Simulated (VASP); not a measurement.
# ZnIr (P-6m2) in VASP: a series of runs, part 2 of 3

VASP 6.6.1.

## Step 4: Single point, PBEsol (biaxial strain in the a-b plane: +2.0 %)

File INCAR:

```
PREC = Accurate
ENCUT = 520
EDIFF = 1E-6
ISMEAR = 0
SIGMA = 0.1
LREAL = F
LASPH = T
NELM = 100
ALGO = Normal
ISIF = 2
LWAVE = F
LCHARG = F
GGA = PS
NBANDS = 18
```

File KPOINTS:

```
Automatic mesh
0
Gamma
  18 18 10
```

File POSCAR:

```
ZnIr
1.0
    2.8129005228      0.0000000000      0.0000000000
   -1.4064502614      2.4360433111      0.0000000000
    0.0000000000      0.0000000000      4.1035518369
Zn Ir
1 1
Direct
    0.6666666667      0.3333333333      0.5000000000
    0.0000000000      0.0000000000      0.0000000000
```

Potentials or basis: VASP PAW PBE potentials, release 64 (Zn, Ir).

Launch:

```sh
$ cat potpaw_PBE.64/Zn/POTCAR potpaw_PBE.64/Ir/POTCAR > POTCAR
$ mpirun -np 1 vasp_std > vasp.out
```

OUTCAR:

```text
PREC = Accurate
   ENCUT = 520
   EDIFF = 1E-6
   ISMEAR = 0
   LREAL = F
   LASPH = T
   NELM = 100
   ISIF = 2
   GGA = PS

 ion  position               nearest neighbor table
   1  0.667  0.333  0.500-   2 2.62   2 2.62   2 2.62   2 2.62   2 2.62   2 2.62
   2  0.000  0.000  0.000-   1 2.62   1 2.62   1 2.62   1 2.62   1 2.62   1 2.62

  LATTYP: Found a hexagonal cell.
 ALAT       =     2.8129005228
 C/A-ratio  =     1.4588329035

  Lattice vectors:

 A1 = (   2.8129005228,   0.0000000000,   0.0000000000)
 A2 = (  -1.4064502614,   2.4360433111,   0.0000000000)
 A3 = (   0.0000000000,   0.0000000000,   4.1035518369)

Analysis of symmetry for initial positions (statically):
=====================================================================
 Subroutine PRICEL returns:
 Original cell was already a primitive cell.

 Routine SETGRP: Setting up the symmetry group for a
 hexagonal supercell.

 Subroutine GETGRP returns: Found 12 space group operations
 (whereof 12 operations were pure point group operations)
 out of a pool of 24 trial point group operations.

The static configuration has the point symmetry D_3h.

Analysis of symmetry for dynamics (positions and initial velocities):
=====================================================================
 Subroutine PRICEL returns:
 Original cell was already a primitive cell.

 Routine SETGRP: Setting up the symmetry group for a
 hexagonal supercell.

 Subroutine GETGRP returns: Found 12 space group operations
 (whereof 12 operations were pure point group operations)
 out of a pool of 24 trial point group operations.

The dynamic configuration has the point symmetry D_3h.

 Subroutine INISYM returns: Found 12 space group operations
 (whereof 12 operations are pure point group operations),
 and found     1 'primitive' translations

----------------------------------------------------------------------------------------

                                     Primitive cell

  volume of cell :      28.1190

  direct lattice vectors                    reciprocal lattice vectors
     2.812900523  0.000000000  0.000000000     0.355504929  0.205250866  0.000000000
    -1.406450261  2.436043311  0.000000000     0.000000000  0.410501733  0.000000000
     0.000000000  0.000000000  4.103551837     0.000000000  0.000000000  0.243691329

  length of vectors
     2.812900523  2.812900523  4.103551837     0.410501733  0.410501733  0.243691329

  position of ions in fractional coordinates (direct lattice)
     0.666666667  0.333333333  0.500000000
     0.000000000  0.000000000  0.000000000

  ion indices of the primitive-cell ions
   primitive index   ion index
                 1           1
                 2           2

----------------------------------------------------------------------------------------

 KPOINTS: Automatic mesh

Automatic generation of k-mesh.
 Grid dimensions read from file:
 generate k-points for:   18   18   10

 Generating k-lattice:

  Cartesian coordinates                     Fractional coordinates (reciprocal lattice)
     0.019750274  0.011402826  0.000000000     0.055555556  0.000000000  0.000000000
     0.000000000  0.022805652  0.000000000     0.000000000  0.055555556  0.000000000
     0.000000000  0.000000000  0.024369133     0.000000000  0.000000000  0.100000000

  Length of vectors
     0.022805652  0.022805652  0.024369133

  Shift w.r.t. Gamma in fractional coordinates (k-lattice)
     0.000000000  0.000000000  0.000000000

 Subroutine IBZKPT returns following result:
 ===========================================

 Found    222 irreducible k-points:

 Following reciprocal coordinates:
            Coordinates               Weight
  0.000000  0.000000  0.000000      1.000000
  0.055556 -0.000000  0.000000      6.000000
  0.111111 -0.000000  0.000000      6.000000
  0.166667  0.000000  0.000000      6.000000
  0.222222  0.000000  0.000000      6.000000
  0.277778  0.000000  0.000000      6.000000
[... 16 lines left out ...]
  0.333333  0.111111  0.000000     12.000000
  0.388889  0.111111  0.000000     12.000000
 [... further k-points ...]
   k-points           NKPTS =    222   k-points in BZ     NKDIM =    222   number of bands    NBANDS=     18
   number of dos      NEDOS =    301   number of ions     NIONS =      2
   total plane-waves  NPLWV =  18432
   dimension x,y,z NGX =    24 NGY =   24 NGZ =   32
   dimension x,y,z NGXF=    48 NGYF=   48 NGZF=   64
   ions per type =               1   1
   NGX,Y,Z   is equivalent  to a cutoff of  14.18, 14.18, 12.96 a.u.
   NGXF,Y,Z  is equivalent  to a cutoff of  28.37, 28.37, 25.93 a.u.
 SYSTEM =  unknown system
   PREC   = accura    normal or accurate (medium, high low for compatibility)
   ISTART =      0    job   : 0-new  1-cont  2-samecut
   ICHARG =      2    charge: 1-file 2-atom 10-const
   ISPIN  =      1    spin polarized calculation?
   LNONCOLLINEAR =      F non collinear calculations
   LSORBIT =      F    spin-orbit coupling
   LASPH  =      T    aspherical Exc in radial PAW
   ENCUT  =  520.0 eV  38.22 Ry    6.18 a.u.   5.23  5.23  7.63*2*pi/ulx,y,z
   NELM   =    100;   NELMIN=  2; NELMDL= -5     # of ELM steps
   EDIFF  = 0.1E-05   stopping-criterion for ELM
   LREAL  =      F    real-space projection
   EDIFFG = 0.1E-04   stopping-criterion for IOM
   NSW    =      0    number of steps for IOM
   IBRION =     -1    ionic relax: 0-MD 1-quasi-New 2-CG
   NFREE  =      0    steps in history (QN), initial steepest desc. (CG)
   ISIF   =      2    stress and relaxation
   ISYM   =      2    0-nonsym 1-usesym 2-fastsym
   POTIM  = 0.5000    time-step for ionic-motion
   TEBEG  =    0.0;   TEEND  =   0.0 temperature during run
   PSTRESS=    0.0 pullay stress
   NELECT =      21.0000    total number of electrons
   NUPDOWN=      -1.0000    fix difference up-down
   EMIN   =  10.00;   EMAX   =-10.00  energy-range for DOS
   EFERMI =   0.00;   METHOD = LEGACY
   ISMEAR =     0;   SIGMA  =   0.10  broadening in eV -4-tet -1-fermi 0-gaus
   EFERMI_NEDOS =   21; number of points for ismear=-14 and -15
   IALGO  =     38    algorithm
   IMIX   =      4    mixing-type and parameters
     AMIX     =   0.40;   BMIX     =  1.00
     AMIX_MAG =   1.60;   BMIX_MAG =  1.00
  volume/ion in A,a.u.               =      14.06        94.88
  Fermi-wavevector in a.u.,A,eV,Ry     =   1.485302  2.806814 30.016121  2.206123
  Thomas-Fermi vector in A             =   2.598731
   LORBIT       =      0    0 simple, 1 ext, 2 COOP (PROOUT), +10 PAW based schemes
   GGA     = PS    functional components
   LHFCALC =     F    Hartree Fock is set to
   AEXX    =    0.0000 exact exchange contribution
   IVDW    =     0    specifies the selected vdW correction
   LEPSILON=     F    determine dielectric tensor
   LRPA    =     F    only Hartree local field effects (RPA)
 non-spin polarized calculation
 Gauss-broadening in eV      SIGMA  =   0.10
  energy-cutoff  :      520.00
  volume of cell :       28.12
 maximum number of plane-waves:       770
 NGX is ok and might be reduce to    24
   NGX = 11   NGY = 11   NGZ = 15

 number of electron      20.9999983 magnetization

 Free energy of the ion-electron system (eV)
  ---------------------------------------------------
  ext. energy  EPLUGINS =         0.00000000
  ---------------------------------------------------
  free energy    TOTEN  =       -11.71853506 eV

  energy without entropy =      -11.71287055  energy(sigma->0) =      -11.71570280

 E-fermi :   6.0997     XC(G=0): -13.1428

 val. band max:        6.0861991864   @ k =   0.0556   0.0556   0.3000
 cond. band min:       6.1241322598   @ k =   0.1111  -0.0000   0.3000
 fundamental gap:      0.0379330733
 Fermi energy:         6.0997055683

 k-point     1 :       0.0000    0.0000    0.0000
  band No.  band energies     occupation
      1      -4.2674      2.00000
      2      -1.5918      2.00000
      3      -0.8428      2.00000
      4      -0.8428      2.00000
      5      -0.5461      2.00000
      6      -0.5461      2.00000
[... 10 lines left out ...]
     17      25.2348      0.00000
     18      25.2348      0.00000
[... 463 lines left out ...]
 k-point    24 :       0.3889    0.1111    0.0000
  band No.  band energies     occupation
      1      -1.4854      2.00000
      2      -1.2247      2.00000
      3      -1.1425      2.00000
      4      -0.7916      2.00000
      5      -0.4498      2.00000
      6       0.8222      2.00000
[... 10 lines left out ...]
     17      19.6840      0.00000
     18      23.1463      0.00000

 [... further k-points ...]

------------------------ aborting loop because EDIFF is reached ----------------------------------------

  FORCE on cell =-STRESS in cart. coord.  units (eV):
  Direction    XX          YY          ZZ          XY          YZ          ZX
  --------------------------------------------------------------------------------------
  -------------------------------------------------------------------------------------
  Total       -1.2825127     -1.2825127     -0.1451758     -0.0000000     -0.0000000      0.0000000
  in kB      -73.0756953    -73.0756953     -8.2719024     -0.0000000     -0.0000000      0.0000000
  external PRESSURE =     -51.4744310 kB  Pullay stress =       0.0000000 kB

 VOLUME and BASIS-vectors are now :
 -----------------------------------------------------------------------------
  energy-cutoff  :      520.00
  volume of cell :       28.12
      direct lattice vectors                 reciprocal lattice vectors
     2.812900523  0.000000000  0.000000000     0.355504929  0.205250866  0.000000000
    -1.406450261  2.436043311  0.000000000     0.000000000  0.410501733  0.000000000
     0.000000000  0.000000000  4.103551837     0.000000000  0.000000000  0.243691329

 POSITION                                       TOTAL-FORCE (eV/Angst)
 -----------------------------------------------------------------------------------
      1.40645      0.81201      2.05178        -0.000000      0.000000      0.000000
      0.00000      0.00000      0.00000         0.000000     -0.000000      0.000000
 -----------------------------------------------------------------------------------
    total drift:                               -0.000000      0.000000      0.000000

  FREE ENERGIE OF THE ION-ELECTRON SYSTEM (eV)
  ---------------------------------------------------
  free  energy   TOTEN  =       -11.7185350559 eV

  energy  without entropy=      -11.7128705460  energy(sigma->0) =      -11.71570280
```

OSZICAR:

```text
N       E                     dE             d eps       ncg     rms          rms(c)
DAV:   1     0.129612380226E+03    0.12961E+03   -0.99313E+03  8184   0.155E+03
DAV:   2    -0.625712072136E+01   -0.13587E+03   -0.12800E+03  8004   0.318E+02
DAV:   3    -0.123062049949E+02   -0.60491E+01   -0.59601E+01  9062   0.743E+01
DAV:   4    -0.123690823283E+02   -0.62877E-01   -0.62843E-01  9426   0.663E+00
DAV:   5    -0.123699843329E+02   -0.90200E-03   -0.90197E-03  8908   0.802E-01    0.125E+01
DAV:   6    -0.118138630846E+02    0.55612E+00   -0.11682E+00  9338   0.226E+01    0.546E+00
DAV:   7    -0.117326213933E+02    0.81242E-01   -0.10353E-01  9054   0.351E+00    0.223E+00
DAV:   8    -0.117189566327E+02    0.13665E-01   -0.27205E-02  9106   0.167E+00    0.234E-01
DAV:   9    -0.117186291849E+02    0.32745E-03   -0.15003E-03 10756   0.811E-01    0.119E-01
DAV:  10    -0.117185386383E+02    0.90547E-04   -0.33397E-04  8556   0.233E-01    0.202E-02
DAV:  11    -0.117185351611E+02    0.34772E-05   -0.33218E-05  9826   0.787E-02    0.847E-03
DAV:  12    -0.117185350559E+02    0.10527E-06   -0.15513E-06  5560   0.230E-02
   1 F= -.11718535E+02 E0= -.11715703E+02  d E =-.566451E-02
```

Wall time 86 s (1 thread of AMD EPYC 7R13, shared host); peak memory 0.22 GiB.

What came out:

```
Free energy            : -11.7185 eV
Pressure               : -5.1 GPa
Band gap on the k mesh : zero (an odd number of electrons rules out a gap without spin polarisation)
```

Stress tensor (GPa, compression positive):
```
-7.31  0.00  0.00
 0.00 -7.31  0.00
 0.00  0.00 -0.83
```

Caveat: the cell differs from its parent crystal (biaxial strain in the a-b plane: +2.0 %); the stress differs along the axes, from -7 to -1 GPa; the PAW data sets were made with another functional, which shifts forces and pressure a little; spin-orbit coupling is left out, which moves the levels of the heavy elements.

(Continued in part 3 of 3.)

The gap in the log of VASP goes by the Fermi energy; the results here count the filled bands.